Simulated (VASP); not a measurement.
# LaFeAsO with optB86b-vdW + U: from relaxation to properties

Aim: relax LaFeAsO with optB86b-vdW + U, compute its properties on that cell and hold them against experiment. The steps: relaxing cell and atoms (optB86b-vdW + U), second relaxation, single point with fields (optB86b-vdW + U), bands along the symmetry lines (optB86b-vdW + U), total and projected DOS (optB86b-vdW + U), volume scan with optB86b-vdW + U, fit for optB86b-vdW + U, independent-particle dielectric function (optB86b-vdW + U) and ionic relaxation at fixed cell (optB86b-vdW + U), changed input. The start is a cell from a database of measured crystal structures.

Main program and level: VASP 6.6.1; optB86b-vdW, DFT+U (Fe d 5 eV), spin-polarised from a ferromagnetic start; plane waves and PAW (La, Fe, As, O).

**What experiment says.**

For LaOFeAs, tetragonal ZrCuSiAs-type (undoped polycrystalline, 175 K), “Magnetic Order versus superconductivity in the Iron-based layered La(O1-xFx)FeAs systems” (2008, arxiv:0804.0795) gives, by neutron powder diffraction, Rietveld: lattice constant a (a, tetragonal phase) 4.03007 ± 9e-05 Å; lattice constant c (c, tetragonal phase) 8.7368 ± 0.0002 Å.

**1. Starting point**

Before any relaxation, the start is as follows. The structure is tetragonal, space group P4/nmm (No. 129). Conventional cell: a = 4.035 Å, b = 4.035 Å, c = 8.741 Å, α = 90.00°, β = 90.00°, γ = 90.00°. La has 4 O at 2.37 Å nearest. Nearest to Fe lie 4 As at 2.41 Å. Nearest to As lie 4 Fe at 2.41 Å. Nearest to O lie 4 La at 2.37 Å. Farther neighbours and most contacts between anions are not listed.

Coordinates:

```cif
data_structure
_symmetry_space_group_name_H-M 'P4/nmm:1'
_symmetry_Int_Tables_number 129
_cell_length_a 4.0353
_cell_length_b 4.0353
_cell_length_c 8.7409
_cell_angle_alpha 90.000
_cell_angle_beta 90.000
_cell_angle_gamma 90.000
_cell_volume 142.34
loop_
_atom_site_label
_atom_site_type_symbol
_atom_site_symmetry_multiplicity
_atom_site_Wyckoff_symbol
_atom_site_fract_x
_atom_site_fract_y
_atom_site_fract_z
_atom_site_occupancy
La1 La 2 c 0.50000 0.00000 0.14154 1
Fe1 Fe 2 b 0.00000 0.00000 0.50000 1
As1 As 2 c 0.50000 0.00000 0.65120 1
O1 O 2 a 0.00000 0.00000 0.00000 1
```

**2. Relaxing cell and atoms (optB86b-vdW + U)**

Properties are meant for the cell that this level of theory prefers, so cell and atoms are relaxed first (ISIF = 3) until forces and stress are small; EDIFFG sets the threshold. optB86b-vdW pairs nonlocal correlation with a less repulsive exchange of B86b form. LUSE_VDW switches on a nonlocal correlation term for dispersion. A Hubbard U penalises fractional filling of the localised shell, which semilocal functionals favour.

INCAR reads:

```
SYSTEM = LaFeAsO
PREC = Accurate
ENCUT = 520
EDIFF = 1E-06
NELM = 150
ISMEAR = 0
SIGMA = 0.05
LREAL = .FALSE.
ALGO = Normal
GGA = MK
AGGAC = 0
LUSE_VDW = .TRUE.
PARAM1 = 0.1234
PARAM2 = 1
LASPH = .TRUE.
NBANDS = 46
ISPIN = 2
MAGMOM = 0 0 3 3 0 0 0 0
LDAU = .TRUE.
LDAUTYPE = 2
LDAUL = -1 2 -1 -1
LDAUU = 0 5 0 0
LDAUJ = 0 0 0 0
LDAUPRINT = 1
LMAXMIX = 6
AMIX = 0.2
BMIX = 1E-04
AMIX_MAG = 0.8
BMIX_MAG = 1E-04
LORBIT = 11
LWAVE = .FALSE.
LCHARG = .FALSE.
KPAR = 4
IBRION = 2
NSW = 60
ISIF = 3
EDIFFG = -0.01
```

POSCAR reads:

```
LaFeAsO
1.0
    4.0353300000      0.0000000000      0.0000000000
    0.0000000000      4.0353300000      0.0000000000
    0.0000000000      0.0000000000      8.7409000000
La Fe As O
2 2 2 2
Direct
    0.5000000000      0.0000000000      0.1415400000
    0.0000000000      0.5000000000      0.8584600000
    0.0000000000      0.0000000000      0.5000000000
    0.5000000000      0.5000000000      0.5000000000
    0.5000000000      0.0000000000      0.6512000000
    0.0000000000      0.5000000000      0.3488000000
    0.0000000000      0.0000000000      0.0000000000
    0.5000000000      0.5000000000      0.0000000000
```

KPOINTS reads:

```
Automatic mesh
0
Gamma
6 6 3
0 0 0
```

Potentials, in the order of the species: La, Fe, As and O (PBE family, release 64).

On the command line:

```console
$ mpirun -np 4 vasp_std
```

The log of the run:

```text
[banner, memory and clock lines left out]
running    4 mpi-ranks, on    1 nodes
 distrk:  each k-point on    1 cores,    4 groups
 distr:  one band on    1 cores,    1 groups

 POSCAR found type information on POSCAR LaFeAsO
 POSCAR found :  4 types and       8 ions
|                                                                             |
|               ----> ADVICE to this user running VASP <----                  |
|                                                                             |
|     You have switched on vdW-DFT.                                           |
|     This routine was written and supplied by Jiri Klimes. We recommend      |
|     that you carefully read and cite the following publications:            |
|       J. Klimes, D.R. Bowler, A. Michelides                                 |
|          J. Phys.: Cond Matt. 22 022201 (2010)                              |
|       J. Klimes, D.R. Bowler, A. Michelides                                 |
|          Phys. Rev. B. 83, 195131 (2011)                                    |
|     and references therein.                                                 |
|                                                                             |

|                                                                             |
|               ----> ADVICE to this user running VASP <----                  |
|                                                                             |
|     You enforced a specific xc type in the INCAR file but a different       |
|     [... a line on the potential file left out ...]
|     I HOPE YOU KNOW WHAT YOU ARE DOING!                                     |
|                                                                             |

 LDA part: xc-table for (Slater+PW92), standard interpolation
 POSCAR, INCAR and KPOINTS ok, starting setup
 FFT: planning ... GRIDC
 FFT: planning ... GRID_SOFT
 FFT: planning ... GRID
 WAVECAR not read
 entering main loop
       N       E                     dE             d eps       ncg     rms          rms(c)
DAV:   1     0.659325857109E+03    0.65933E+03   -0.22106E+04  3728   0.183E+03
DAV:   2     0.138087371699E+03   -0.52124E+03   -0.46728E+03  4072   0.355E+02
DAV:   3    -0.214812781744E+02   -0.15957E+03   -0.14861E+03  4890   0.192E+02
DAV:   4    -0.452513978326E+02   -0.23770E+02   -0.22763E+02  6540   0.768E+01
DAV:   5    -0.471325601125E+02   -0.18812E+01   -0.18432E+01  6310   0.231E+01    0.275E+01
DAV:   6    -0.423838338484E+02    0.47487E+01   -0.13938E+02  6456   0.781E+01    0.346E+01
DAV:   7    -0.374832082492E+02    0.49006E+01   -0.75064E+01  6510   0.643E+01    0.138E+01
DAV:   8    -0.382864075346E+02   -0.80320E+00   -0.97626E+00  6546   0.173E+01    0.105E+01
DAV:   9    -0.377830169077E+02    0.50339E+00   -0.59080E+00  6308   0.235E+01    0.702E+00
DAV:  10    -0.379100462189E+02   -0.12703E+00   -0.16508E+00  6480   0.712E+00    0.609E+00
DAV:  11    -0.379969034975E+02   -0.86857E-01   -0.14915E+00  6272   0.711E+00    0.360E+00
DAV:  12    -0.380745260267E+02   -0.77623E-01   -0.33574E-01  6376   0.329E+00    0.343E+00
DAV:  13    -0.381545844550E+02   -0.80058E-01   -0.36000E-01  5970   0.486E+00    0.179E+00
DAV:  14    -0.382397007877E+02   -0.85116E-01   -0.22558E-01  6296   0.241E+00    0.122E+00
DAV:  15    -0.383097888260E+02   -0.70088E-01   -0.16776E-01  6058   0.296E+00    0.116E+00
DAV:  16    -0.383290590170E+02   -0.19270E-01   -0.10548E-01  5704   0.251E+00    0.344E-01
DAV:  17    -0.383314895776E+02   -0.24306E-02   -0.16163E-02  6264   0.106E+00    0.212E-01
DAV:  18    -0.383330768327E+02   -0.15873E-02   -0.33718E-03  6152   0.397E-01    0.134E-01
DAV:  19    -0.383333094563E+02   -0.23262E-03   -0.10513E-03  6448   0.201E-01    0.909E-02
DAV:  20    -0.383332804121E+02    0.29044E-04   -0.32031E-04  6112   0.121E-01    0.604E-02
DAV:  21    -0.383333181087E+02   -0.37697E-04   -0.32107E-04  6200   0.128E-01    0.268E-02
DAV:  22    -0.383333232870E+02   -0.51783E-05   -0.98485E-05  5992   0.698E-02    0.161E-02
DAV:  23    -0.383333153312E+02    0.79558E-05   -0.28243E-05  6176   0.341E-02    0.863E-03
DAV:  24    -0.383333163071E+02   -0.97591E-06   -0.42006E-06  4872   0.158E-02
   1 F= -.38333316E+02 E0= -.38332076E+02  d E =-.383333E+02  mag=     7.2212
 curvature:   0.00 expect dE= 0.000E+00 dE for cont linesearch  0.000E+00
 trial: gam= 0.00000 g(F)=  0.534E+00 g(S)=  0.856E+00 ort = 0.000E+00 (trialstep = 0.100E+01)
 search vector abs. value=  0.139E+01
 bond charge predicted
       N       E                     dE             d eps       ncg     rms          rms(c)
DAV:   1    -0.432101996432E+02   -0.48769E+01   -0.15027E+02  4896   0.895E+01    0.172E+01
DAV:   3    -0.395656832227E+02    0.95432E+00   -0.40550E+00  6288   0.150E+01    0.654E+00
DAV:   4    -0.388619883815E+02    0.70369E+00   -0.35598E+00  6264   0.945E+00    0.257E+00
DAV:   5    -0.387668900179E+02    0.95098E-01   -0.52642E-01  6538   0.541E+00    0.183E+00
DAV:   6    -0.387557166996E+02    0.11173E-01   -0.40529E-01  6872   0.291E+00    0.128E+00
DAV:   7    -0.387467275383E+02    0.89892E-02   -0.13027E-01  6472   0.189E+00    0.875E-01
DAV:   8    -0.387565521458E+02   -0.98246E-02   -0.88228E-02  6454   0.157E+00    0.764E-01
DAV:   9    -0.387449718276E+02    0.11580E-01   -0.54979E-02  6184   0.123E+00    0.278E-01
DAV:  10    -0.387461074263E+02   -0.11356E-02   -0.13100E-02  5954   0.610E-01    0.123E-01
DAV:  11    -0.387462483443E+02   -0.14092E-03   -0.91891E-04  6792   0.210E-01    0.914E-02
DAV:  12    -0.387464060178E+02   -0.15767E-03   -0.49542E-04  6546   0.117E-01    0.648E-02
DAV:  13    -0.387463526187E+02    0.53399E-04   -0.35075E-04  6626   0.102E-01    0.190E-02
DAV:  14    -0.387463586969E+02   -0.60782E-05   -0.11622E-04  6280   0.479E-02    0.576E-03
DAV:  15    -0.387463598317E+02   -0.11348E-05   -0.83152E-06  5804   0.179E-02    0.427E-03
DAV:  16    -0.387463597196E+02    0.11201E-06   -0.74426E-07  3496   0.796E-03
   2 F= -.38746360E+02 E0= -.38744259E+02  d E =-.413043E+00  mag=     7.6637
[... from here on, the cycles between the ionic steps are left out ...]
   3 F= -.38806618E+02 E0= -.38804006E+02  d E =-.473302E+00  mag=     7.5743
   4 F= -.39037188E+02 E0= -.39035017E+02  d E =-.230569E+00  mag=     7.5610
   5 F= -.39077738E+02 E0= -.39075829E+02  d E =-.271120E+00  mag=     7.5416
   6 F= -.39077796E+02 E0= -.39075901E+02  d E =-.271178E+00  mag=     7.5402
   7 F= -.39089523E+02 E0= -.39087715E+02  d E =-.117269E-01  mag=     7.5532
   8 F= -.39089693E+02 E0= -.39087895E+02  d E =-.118973E-01  mag=     7.5547
   9 F= -.39092305E+02 E0= -.39090606E+02  d E =-.261158E-02  mag=     7.5148
  10 F= -.39092416E+02 E0= -.39090685E+02  d E =-.272279E-02  mag=     7.5211
  11 F= -.39092913E+02 E0= -.39091178E+02  d E =-.496700E-03  mag=     7.5194
  12 F= -.39092941E+02 E0= -.39091207E+02  d E =-.525247E-03  mag=     7.5191
  13 F= -.39093094E+02 E0= -.39091388E+02  d E =-.153053E-03  mag=     7.5121
  14 F= -.39093106E+02 E0= -.39091408E+02  d E =-.164782E-03  mag=     7.5101
  15 F= -.39093095E+02 E0= -.39091414E+02  d E =-.154023E-03  mag=     7.5070
  16 F= -.39093106E+02 E0= -.39091415E+02  d E =-.165168E-03  mag=     7.5088
  17 F= -.39093154E+02 E0= -.39091459E+02  d E =-.479773E-04  mag=     7.5081
 trial-energy change:   -0.000048  1 .order   -0.000021   -0.000130    0.000089
 step:   0.8816(harm=  0.7105)  dis= 0.00184  next Energy=   -39.093165 (dE=-0.591E-04)
 bond charge predicted
       N       E                     dE             d eps       ncg     rms          rms(c)
DAV:   1    -0.390931977319E+02   -0.42797E-04   -0.14537E-03  5930   0.257E-01    0.507E-02
DAV:   2    -0.390931711638E+02    0.26568E-04   -0.11574E-04  5522   0.105E-01    0.279E-02
DAV:   3    -0.390931654046E+02    0.57593E-05   -0.29056E-05  6394   0.339E-02    0.142E-02
DAV:   4    -0.390931613472E+02    0.40574E-05   -0.75521E-06  5760   0.182E-02    0.700E-03
DAV:   5    -0.390931599823E+02    0.13649E-05   -0.46859E-06  5408   0.143E-02    0.315E-03
DAV:   6    -0.390931599658E+02    0.16503E-07   -0.57571E-07  3164   0.645E-03
  18 F= -.39093160E+02 E0= -.39091465E+02  d E =-.535774E-04  mag=     7.5090
 curvature:  -0.70 expect dE=-0.788E-05 dE for cont linesearch -0.287E-06
 trial: gam=-0.00601 g(F)=  0.754E-05 g(S)=  0.365E-05 ort =-0.100E-04 (trialstep = 0.113E+01)
 search vector abs. value=  0.113E-04
 reached required accuracy - stopping structural energy minimisation
```

The job ended after 25 min (4 MPI ranks of AMD EPYC 9R45, shared host; peak memory 3.1 GiB; 1.6 h of CPU time).

Lines that name or quote the potential files are left out of all logs, and their timing lines are given in words.

(Continued in part 2 of 11.)

[Lines on the potential files, build, host, timing and source positions are cut from VASP's logs without a mark.]

[Logs are printed without paths, hosts, clocks, repeated set-up lines and the standing remarks that a program may print on its own settings, such as how far it seeks lower states.]

[Hosts, paths, dates, database ids (printed as entryN), source tags and the programs' standing remarks are cut or masked in the printed files.]

[A measured line is paired with the nearest computed mode of its activity, which favours agreement.]

[In band tables of VASP the shares of atoms and orbitals are scaled to a sum of 1 inside the atoms' spheres.]
